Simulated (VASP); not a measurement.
# LaTl (Pm-3m) in VASP: a series of runs, part 2 of 2

VASP 6.6.1. Earlier steps stand in the parts before.

### Step 4. Vibrations by perturbation theory, PBEsol (30.68 Å³/atom)

This run uses another cell than the first one, of 30.68 Å³/atom.

Contents of INCAR:

```
ALGO     = Normal         # electronic algorithm
EDIFF    = 1E-8           # SCF threshold, eV
ENCUT    = 520            # plane-wave cutoff, eV
GGA      = PS             # functional
IBRION   = 8              # ionic algorithm
ISIF     = 2              # what is computed and relaxed
ISMEAR   = -1             # smearing method
LASPH    = T              # aspherical terms in the spheres
LCHARG   = F              # write CHGCAR
LREAL    = F              # projectors in reciprocal space
LWAVE    = F              # write WAVECAR
NELM     = 80             # most SCF steps
NSW      = 1              # ionic steps
PREC     = Accurate       # precision mode
SIGMA    = 0.1            # smearing width, eV
```

Contents of KPOINTS:

```
k-points
0
Gamma
  8 8 8
```

Contents of POSCAR:

```
LaTl
1.0
    3.9444078654      0.0000000000      0.0000000000
    0.0000000000      3.9444078654      0.0000000000
    0.0000000000      0.0000000000      3.9444078654
La Tl
1 1
Direct
    0.0000000000      0.0000000000      0.0000000000
    0.5000000000      0.5000000000      0.5000000000
```

Potentials or basis: VASP PAW PBE potentials, release 64 (La, Tl_d).

Run with:

```sh
$ cat potpaw_PBE.64/La/POTCAR potpaw_PBE.64/Tl_d/POTCAR > POTCAR
$ mpirun -np 1 vasp_std > vasp.out
```

OUTCAR:

```text
EDIFF = 1E-8
   ENCUT = 520
   GGA = PS
   IBRION = 8
   ISIF = 2
   ISMEAR = -1
   LASPH = T
   LREAL = F
   NELM = 80
   NSW = 1
   PREC = Accurate

 ion  position               nearest neighbor table
   1  0.000  0.000  0.000-   2 3.42   2 3.42   2 3.42   2 3.42   2 3.42   2 3.42   2 3.42   2 3.42

   2  0.500  0.500  0.500-   1 3.42   1 3.42   1 3.42   1 3.42   1 3.42   1 3.42   1 3.42   1 3.42

  LATTYP: Found a simple cubic cell.
 ALAT       =     3.9444078654

  Lattice vectors:

 A1 = (   3.9444078654,   0.0000000000,   0.0000000000)
 A2 = (   0.0000000000,   3.9444078654,   0.0000000000)
 A3 = (   0.0000000000,   0.0000000000,   3.9444078654)

Analysis of symmetry for initial positions (statically):
=====================================================================
 Subroutine PRICEL returns:
 Original cell was already a primitive cell.

 Routine SETGRP: Setting up the symmetry group for a
 simple cubic supercell.

[... 683 lines left out ...]

 INTERNAL STRAIN TENSOR  FOR ION    2  DIRECTION 1   (eV/Angst):
 -----------------------------------------------------------------------------
     0.03837  0.00000 -0.00000
     0.00000 -0.01348  0.00000
    -0.00000  0.00000 -0.01348

 INTERNAL STRAIN TENSOR FOR ION    2 for displacements in x,y,z  (eV/Angst):
          X           Y           Z          XY          YZ          ZX
  --------------------------------------------------------------------------------
  x     0.00000     0.00000     0.00000     0.00000     0.00000     0.00000
  y     0.00000     0.00000     0.00000     0.00000     0.00000     0.00000
  z     0.00000     0.00000     0.00000     0.00000     0.00000     0.00000

 SECOND DERIVATIVES (NOT SYMMETRIZED)
 ------------------------------------
               1X          1Y          1Z          2X          2Y          2Z
  1X    -1.631504    0.000000    0.000000    1.631504   -0.000000   -0.000000
  1Y     0.000000   -1.631504   -0.000000   -0.000000    1.631504    0.000000
  1Z     0.000000    0.000000   -1.631504   -0.000000   -0.000000    1.631504
  2X     1.615911   -0.000000    0.000000   -1.615911    0.000000   -0.000000
  2Y    -0.000000    1.615911    0.000000    0.000000   -1.615911   -0.000000
  2Z    -0.000000   -0.000000    1.615911    0.000000    0.000000   -1.615911

 Eigenvectors and eigenvalues of the dynamical matrix
 ----------------------------------------------------

   1 f  =    2.191586 THz    13.770141 2PiTHz   73.103439 cm-1     9.063667 meV
             X         Y         Z           dx          dy          dz
      0.000000  0.000000  0.000000    -0.000000    0.773100    0.000000
      1.972204  1.972204  1.972204    -0.000000   -0.634284    0.000000
[... 21 lines left out ...]
   6 f/i=    0.005160 THz     0.032422 2PiTHz    0.172123 cm-1     0.021341 meV
             X         Y         Z           dx          dy          dz
      0.000000  0.000000  0.000000     0.000000    0.000000   -0.634284
      1.972204  1.972204  1.972204    -0.000000    0.000000   -0.773100

--------------------------------------------------------------------------------------------------------

 ELASTIC MODULI CONTR FROM IONIC RELAXATION (kBar)
 Direction    XX          YY          ZZ          XY          YZ          ZX
 --------------------------------------------------------------------------------
 XX           0.0000      0.0000      0.0000      0.0000      0.0000      0.0000
 YY           0.0000      0.0000      0.0000      0.0000      0.0000      0.0000
 ZZ           0.0000      0.0000      0.0000      0.0000      0.0000      0.0000
 XY           0.0000      0.0000      0.0000      0.0000      0.0000      0.0000
 YZ           0.0000      0.0000      0.0000      0.0000      0.0000      0.0000
 ZX           0.0000      0.0000      0.0000      0.0000      0.0000      0.0000
 --------------------------------------------------------------------------------
```

stdout:

```text
POSCAR found type information on POSCAR LaTl
 POSCAR found :  2 types and       2 ions
 scaLAPACK will be used
 -----------------------------------------------------------------------------
|                                                                             |
|                                                                             |
|     You enforced a specific xc type in the INCAR file but a different       |
|     I HOPE YOU KNOW WHAT YOU ARE DOING!                                     |
|                                                                             |
 -----------------------------------------------------------------------------

 LDA part: xc-table for (Slater+PW92), standard interpolation
 POSCAR, INCAR and KPOINTS ok, starting setup
 FFT: planning ... GRIDC
 FFT: planning ... GRID_SOFT
 FFT: planning ... GRID
 WAVECAR not read
 entering main loop
 Linear response reoptimize wavefunctions to high precision
 Linear response DOF=           2
 Linear response progress:
 first order change of Fermi-energy   0.23535E-03
 force on displaced ion       1 direction 1 :  -1.632  -0.000   0.000
 Linear response progress:
 first order change of Fermi-energy  -0.36337E-03
 force on displaced ion       2 direction 1 :  -1.616   0.000  -0.000
 Linear response finished
```

It took 17 min on 1 thread of AMD EPYC 7R13, shared host; peak memory 0.33 GiB.

Results:

```
Highest phonon frequency at Γ : 73 cm⁻¹
```

Phonon frequencies in cm⁻¹ (negative: imaginary):
```csv
q point,frequencies
"(0.000, 0.000, 0.000)",0 0 0 73 73 73
```

Caveat: the cell stands under pressure or tension, which shifts response properties; the PAW data sets were made with another functional, which shifts forces and pressure a little; spin-orbit coupling is left out, which moves the levels of the heavy elements.
